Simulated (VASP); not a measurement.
# LuInCo4 (F-43m) in VASP: a series of runs, part 2 of 2

VASP 6.6.1.

## 3. Single point, PBEsol, collinear spin, ferromagnetic start

This run uses another cell than the first one, of 14.38 Å³/atom.

INCAR reads:

```
ALGO = Normal
EDIFF = 1E-6
ENCUT = 520
GGA = PS
ISIF = 2
ISMEAR = -1
ISPIN = 2
LASPH = T
LCHARG = F
LMAXMIX = 4
LORBIT = 11
LREAL = F
LWAVE = F
MAGMOM = 0 0 2 2 2 2
NBANDS = 50
NELM = 150
PREC = Accurate
SIGMA = 0.05
```

KPOINTS reads:

```
k-points
0
Gamma
  7 7 7
```

POSCAR reads:

```
LuInCo4
1.0
    0.0000000000      3.5068460000      3.5068460000
    3.5068460000      0.0000000000      3.5068460000
    3.5068460000      3.5068460000      0.0000000000
Lu In Co
1 1 4
Direct
    0.2500000000      0.2500000000      0.2500000000
    0.0000000000      0.0000000000      0.0000000000
    0.6252380000      0.6252380000      0.6252380000
    0.6252380000      0.6252380000      0.1242860000
    0.6252380000      0.1242860000      0.6252380000
    0.1242860000      0.6252380000      0.6252380000
```

Potentials or basis: VASP PAW PBE potentials, release 64 (Lu, In_d, Co).

The run is started by

```bash
$ cat potpaw_PBE.64/Lu/POTCAR potpaw_PBE.64/In_d/POTCAR potpaw_PBE.64/Co/POTCAR > POTCAR
$ mpirun -np 1 vasp_std > vasp.out
```

OUTCAR:

```text
EDIFF = 1E-6
   ENCUT = 520
   GGA = PS
   ISIF = 2
   ISMEAR = -1
   ISPIN = 2
   LASPH = T
   LORBIT = 11
   LREAL = F
   NELM = 150
   PREC = Accurate

 ion  position               nearest neighbor table
   1  0.250  0.250  0.250-   5 2.91   6 2.91   4 2.91   6 2.91   4 2.91   5 2.91   3 2.91   3 2.91
                             3 2.91   4 2.91   5 2.91   6 2.91   2 3.04   2 3.04   2 3.04   2 3.04
   2  0.000  0.000  0.000-   4 2.91   5 2.91   6 2.91   3 2.91   3 2.91   3 2.91   5 2.91   5 2.91
                             6 2.91   4 2.91   4 2.91   6 2.91   1 3.04   1 3.04   1 3.04   1 3.04
   3  0.625  0.625  0.625-   4 2.47   5 2.47   6 2.47   4 2.48   5 2.48   6 2.48   2 2.91   2 2.91
                             2 2.91   1 2.91   1 2.91   1 2.91
   4  0.625  0.625  0.124-   3 2.47   5 2.47   6 2.47   3 2.48   5 2.48   6 2.48   2 2.91   2 2.91
                             2 2.91   1 2.91   1 2.91   1 2.91
   5  0.625  0.124  0.625-   3 2.47   4 2.47   6 2.47   4 2.48   3 2.48   6 2.48   2 2.91   2 2.91
                             2 2.91   1 2.91   1 2.91   1 2.91
   6  0.124  0.625  0.625-   3 2.47   4 2.47   5 2.47   3 2.48   4 2.48   5 2.48   2 2.91   2 2.91
                             2 2.91   1 2.91   1 2.91   1 2.91

  LATTYP: Found a face centered cubic cell.
 ALAT       =     7.0136920000

  Lattice vectors:

 A1 = (   0.0000000000,   3.5068460000,   3.5068460000)
 A2 = (   3.5068460000,   0.0000000000,   3.5068460000)
 A3 = (   3.5068460000,   3.5068460000,   0.0000000000)

Analysis of symmetry for initial positions (statically):
=====================================================================
 Subroutine PRICEL returns:
 Original cell was already a primitive cell.

 Routine SETGRP: Setting up the symmetry group for a
 face centered cubic supercell.

 Subroutine GETGRP returns: Found 24 space group operations
 (whereof 24 operations were pure point group operations)
 out of a pool of 48 trial point group operations.

The static configuration has the point symmetry T_d .

Analysis of symmetry for dynamics (positions and initial velocities):
=====================================================================
 Subroutine PRICEL returns:
 Original cell was already a primitive cell.

 Routine SETGRP: Setting up the symmetry group for a
 face centered cubic supercell.

 Subroutine GETGRP returns: Found 24 space group operations
 (whereof 24 operations were pure point group operations)
 out of a pool of 48 trial point group operations.

The dynamic configuration has the point symmetry T_d .

Analysis of structural, dynamic, and magnetic symmetry:
=====================================================================
 Subroutine PRICEL returns:
 Original cell was already a primitive cell.

 Routine SETGRP: Setting up the symmetry group for a
 face centered cubic supercell.

 Subroutine GETGRP returns: Found 24 space group operations
 (whereof 24 operations were pure point group operations)
 out of a pool of 48 trial point group operations.

The overall configuration has the point symmetry T_d .

 Subroutine INISYM returns: Found 24 space group operations
 (whereof 24 operations are pure point group operations),
 and found     1 'primitive' translations

----------------------------------------------------------------------------------------

[... 104 lines left out ...]
   TEBEG  =    0.0;   TEEND  =   0.0 temperature during run
   PSTRESS=    0.0 pullay stress
   NELECT =      74.0000    total number of electrons
   NUPDOWN=      -1.0000    fix difference up-down
   EMIN   =  10.00;   EMAX   =-10.00  energy-range for DOS
   EFERMI =   0.00;   METHOD = LEGACY
   ISMEAR =    -1;   SIGMA  =   0.05  broadening in eV -4-tet -1-fermi 0-gaus
   EFERMI_NEDOS =   21; number of points for ismear=-14 and -15
   IALGO  =     38    algorithm
   IMIX   =      4    mixing-type and parameters
     AMIX     =   0.40;   BMIX     =  1.00
     AMIX_MAG =   1.60;   BMIX_MAG =  1.00
  volume/ion in A,a.u.               =      14.38        97.01
  Fermi-wavevector in a.u.,A,eV,Ry     =   1.555579  2.939618 32.923728  2.419826
  Thomas-Fermi vector in A             =   2.659500
   LORBIT       =     11    0 simple, 1 ext, 2 COOP (PROOUT), +10 PAW based schemes
   GGA     = PS    functional components
   LHFCALC =     F    Hartree Fock is set to
   AEXX    =    0.0000 exact exchange contribution
   IVDW    =     0    specifies the selected vdW correction
   LEPSILON=     F    determine dielectric tensor
   LRPA    =     F    only Hartree local field effects (RPA)
 spin polarized calculation
  energy-cutoff  :      520.00
  volume of cell :       86.25
 maximum number of plane-waves:      2341
 NGX is ok and might be reduce to    40
   NGX = 19   NGY = 19   NGZ = 19

 number of electron      73.9999982 magnetization       4.7444139

 Free energy of the ion-electron system (eV)
  ---------------------------------------------------
  ext. energy  EPLUGINS =         0.00000000
  ---------------------------------------------------
  free energy    TOTEN  =       -39.91738229 eV

  energy without entropy =      -39.84523456  energy(sigma->0) =      -39.88130842

 E-fermi :   8.2106     XC(G=0): -12.7788

 val. band max:        8.2080852078   @ k =   0.4286   0.0000   0.0000
 cond. band min:       8.2107591762   @ k =   0.4286   0.2857   0.1429
 fundamental gap:      0.0026739684
 Fermi energy:         8.2105773332

 spin component 1

 k-point     1 :       0.0000    0.0000    0.0000
  band No.  band energies     occupation
      1     -47.1632      1.00000
      2     -17.8997      1.00000
      3     -17.8997      1.00000
      4     -17.8997      1.00000
      5      -6.0904      1.00000
      6      -6.0904      1.00000
[... 1029 lines left out ...]
     48      15.2680      0.00000
     49      15.9423      0.00000
 Fermi energy:         8.2105773332

 spin component 2

 k-point     1 :       0.0000    0.0000    0.0000
  band No.  band energies     occupation
      1     -47.2188      1.00000
      2     -17.9875      1.00000
      3     -17.9875      1.00000
      4     -17.9875      1.00000
      5      -6.1009      1.00000
      6      -6.1009      1.00000
[... 1029 lines left out ...]
     48      15.3761      0.00000
     49      16.1105      0.00000
 [bands above 49 left out]

------------------------ aborting loop because EDIFF is reached ----------------------------------------

  FORCE on cell =-STRESS in cart. coord.  units (eV):
  Direction    XX          YY          ZZ          XY          YZ          ZX
  --------------------------------------------------------------------------------------
  -------------------------------------------------------------------------------------
  Total       -4.3075351     -4.3075351     -4.3075351      0.0000000     -0.0000000     -0.0000000
  in kB      -80.0127742    -80.0127742    -80.0127742      0.0000000     -0.0000000     -0.0000000
  external PRESSURE =     -80.0127742 kB  Pullay stress =       0.0000000 kB

 VOLUME and BASIS-vectors are now :
 -----------------------------------------------------------------------------
  energy-cutoff  :      520.00
  volume of cell :       86.25
      direct lattice vectors                 reciprocal lattice vectors
     0.000000000  3.506846000  3.506846000    -0.142578260  0.142578260  0.142578260
     3.506846000  0.000000000  3.506846000     0.142578260 -0.142578260  0.142578260
     3.506846000  3.506846000  0.000000000     0.142578260  0.142578260 -0.142578260

 POSITION                                       TOTAL-FORCE (eV/Angst)
 -----------------------------------------------------------------------------------
      1.75342      1.75342      1.75342        -0.000000      0.000000      0.000000
      0.00000      0.00000      0.00000        -0.000000      0.000000      0.000000
      4.38523      4.38523      4.38523         0.000910      0.000910      0.000910
      2.62847      2.62847      4.38523        -0.000910     -0.000910      0.000910
      2.62847      4.38523      2.62847        -0.000910      0.000910     -0.000910
      4.38523      2.62847      2.62847         0.000910     -0.000910     -0.000910
 -----------------------------------------------------------------------------------
    total drift:                               -0.000000     -0.000000     -0.000000

  FREE ENERGIE OF THE ION-ELECTRON SYSTEM (eV)
  ---------------------------------------------------
  free  energy   TOTEN  =       -39.9173822878 eV

  energy  without entropy=      -39.8452345559  energy(sigma->0) =      -39.88130842

 total charge

# of ion       s       p       d       f       tot
--------------------------------------------------
    1        2.291   6.108   0.999  13.995  23.393
    2        0.840   0.801   9.888   0.000  11.530
    3        0.479   0.448   7.280   0.000   8.207
    4        0.479   0.448   7.280   0.000   8.207
    5        0.479   0.448   7.280   0.000   8.207
    6        0.479   0.448   7.280   0.000   8.207
--------------------------------------------------
tot          5.046   8.702  40.008  13.995  67.750

 magnetization (x)

# of ion       s       p       d       f       tot
--------------------------------------------------
    1       -0.013  -0.022  -0.145   0.002  -0.178
    2        0.019  -0.051  -0.010   0.000  -0.042
    3       -0.002  -0.018   1.306   0.000   1.285
    4       -0.002  -0.018   1.306   0.000   1.285
    5       -0.002  -0.018   1.306   0.000   1.285
    6       -0.002  -0.018   1.306   0.000   1.285
--------------------------------------------------
tot         -0.004  -0.147   5.070   0.002   4.921
```

stdout:

```text
POSCAR found type information on POSCAR LuInCo
 POSCAR found :  3 types and       6 ions
 scaLAPACK will be used
 -----------------------------------------------------------------------------
|                                                                             |
|                                                                             |
|     You enforced a specific xc type in the INCAR file but a different       |
|     I HOPE YOU KNOW WHAT YOU ARE DOING!                                     |
|                                                                             |
 -----------------------------------------------------------------------------

 LDA part: xc-table for (Slater+PW92), standard interpolation
 POSCAR, INCAR and KPOINTS ok, starting setup
 FFT: planning ... GRIDC
 FFT: planning ... GRID_SOFT
 FFT: planning ... GRID
 WAVECAR not read
 entering main loop
```

Run time: 5.4 min. Hardware: 1 thread of Intel Xeon Platinum 8259CL at 2.50GHz (Skylake/Cascade Lake), shared host; peak memory 0.37 GiB.

Results:

```yaml
Free_energy: -39.9174 eV
Pressure: -8.0 GPa
Net_moment: 4.74 μB per cell
Site_moments: Lu -0.18; In -0.04; Co +1.28 μB
Valence_electrons_inside_the_program's_atomic_spheres: Lu 23.39; In 11.53; Co 8.21
```

Levels at points of the mesh, in eV from the Fermi level:
Spin up:
```csv
k point,band 35,band 36,band 37,band 38,band 39,band 40,band 41,band 42,band 43,band 44
"(0.00, 0.00, 0.00)",-0.46,-0.46,-0.46,-0.19,-0.19,-0.19,0.25,1.16,1.16,2.63
```
Spin down:
| k point | band 32 | band 33 | band 34 | band 35 | band 36 | band 37 |
| --- | --- | --- | --- | --- | --- | --- |
| (0.00, 0.00, 0.00) | 0.07 | 0.07 | 0.07 | 0.19 | 0.19 | 0.19 |

Caveat: the cell stands under tension; the PAW data sets were made with another functional, which shifts forces and pressure a little; spin-orbit coupling is left out, which moves the levels of the heavy elements.

## 4. Single point, PBEsol, collinear spin, ferromagnetic start

This run uses another cell than the first one, of 14.38 Å³/atom.

INCAR reads:

```
SYSTEM = LuInCo4
  PREC = Accurate
  ENCUT = 520
  EDIFF = 1E-6
  ISMEAR = -1
  SIGMA = 0.05
  LREAL = .FALSE.
  LASPH = .TRUE.
  NELM = 150
  ALGO = Normal
  ISIF = 2
  LWAVE = .FALSE.
  LCHARG = .FALSE.
  ISPIN = 2
  MAGMOM = 0 0 2 2 2 2
  LORBIT = 11
  LMAXMIX = 4
  GGA = PS
  NBANDS = 50
```

KPOINTS reads:

```
Automatic mesh
0
G
  7 7 7
  0 0 0
```

POSCAR is that of step 3.

The run is started by

```bash
$ cat potpaw_PBE.64/Lu/POTCAR potpaw_PBE.64/In_d/POTCAR potpaw_PBE.64/Co/POTCAR > POTCAR
$ mpirun -np 1 vasp_std > vasp.out
```

It took 5.6 min on 1 thread of Intel Xeon Platinum 8259CL at 2.50GHz (Skylake/Cascade Lake), shared host; peak memory 0.36 GiB.

It converged, with:

* Free energy: -39.9174 eV
* Pressure: -8.0 GPa
* Net moment: 4.74 μB per cell
* Site moments: Lu -0.18; In -0.04; Co +1.28 μB
* Valence electrons inside the program's atomic spheres: Lu 23.39; In 11.53; Co 8.21

Levels at points of the mesh, in eV from the Fermi level:
Spin up:
```
           k point  band 36  band 37  band 38  band 39  band 40  band 41  band 42  band 43
(0.00, 0.00, 0.00)    -0.46    -0.46    -0.19    -0.19    -0.19     0.25     1.16     1.16
```
Spin down:
| k point | band 30 | band 31 | band 32 | band 33 | band 34 | band 35 | band 36 | band 37 | band 38 | band 39 |
| --- | --- | --- | --- | --- | --- | --- | --- | --- | --- | --- |
| (0.00, 0.00, 0.00) | 0.02 | 0.02 | 0.07 | 0.07 | 0.07 | 0.19 | 0.19 | 0.19 | 0.34 | 1.15 |

Caveat: the cell stands under tension; the PAW data sets were made with another functional, which shifts forces and pressure a little; spin-orbit coupling is left out, which moves the levels of the heavy elements.
